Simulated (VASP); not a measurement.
Here is a VASP 6.6.1 calculation.

The input INCAR:

```
SYSTEM = MgScAlO4
PREC = Accurate ; ENCUT = 560
EDIFF = 1E-6 ; ISMEAR = -1
SIGMA = 0.05 ; LREAL = .FALSE.
LASPH = .TRUE. ; NELM = 80
ALGO = Normal ; ISIF = 3
LWAVE = .FALSE. ; LCHARG = .FALSE.
GGA = PS ; IBRION = 2
NSW = 60 ; EDIFFG = -0.01
PSTRESS = 50 ; KPAR = 4
```

File KPOINTS:

```
regular mesh
0
G
  6 6 6
  0 0 0
```

The input POSCAR:

```
MgScAlO4                                
1.0
    1.6205848496      0.9356450991      8.2764954135
   -1.6205848496      0.9356450991      8.2764954135
   -0.0000000000     -1.8712901984      8.2764954135
  Mg              Sc              Al              O             
     1     1     1     4
Direct
     0.7827659282628785    0.7827659282628785    0.7827659282628785
     0.9954923261962728    0.9954923261962728    0.9954923261962728
     0.2132801964012215    0.2132801964012215    0.2132801964012216
     0.8791907243778780    0.8791907243778780    0.8791907243778780
     0.1379985108125428    0.1379985108125428    0.1379985108125428
     0.7030868962111684    0.7030868962111684    0.7030868962111685
     0.2878820777380359    0.2878820777380359    0.2878820777380358
```

Potentials or basis: VASP PAW PBE potentials, release 64 (Mg, Sc_sv, Al, O).

Command:

```console
$ cat potpaw_PBE.64/Mg/POTCAR potpaw_PBE.64/Sc_sv/POTCAR potpaw_PBE.64/Al/POTCAR potpaw_PBE.64/O/POTCAR > POTCAR
$ mpirun -np 4 vasp_std > vasp.out
```

Q: Estimate the relaxed cell.

A: a = 8.404 Å, b = 8.404 Å, c = 8.404 Å, α = 22.04°, β = 22.04°, γ = 22.04°.

Q: What does it give for the relaxed volume?

A: 10.47 Å³/atom.

Q: What does it give for the space group after relaxing (to 0.05 Å)?

A: R3m (No. 160).

Q: Predict the band gap on the k mesh.

A: 4.46 eV, direct.

Forces on the atoms (eV/Å):
```
Mg   0.000  0.000  0.005
Sc   0.000  0.000  0.002
Al   0.000  0.000 -0.006
O    0.000  0.000 -0.001
O    0.000  0.000  0.003
O    0.000  0.000  0.004
O    0.000  0.000 -0.008
```

Caveat: the cell is relaxed towards a set pressure, so the enthalpy falls and the energy may rise; the PAW data sets were made with another functional, which shifts forces and pressure a little. A k mesh can miss the band edges.

Cost: the PBEsol cell relaxation behind this (7 atoms in its input) took 15 min (wall time) on 4 MPI ranks of Intel Xeon Platinum 8488C (Sapphire Rapids). The host was shared with other jobs.
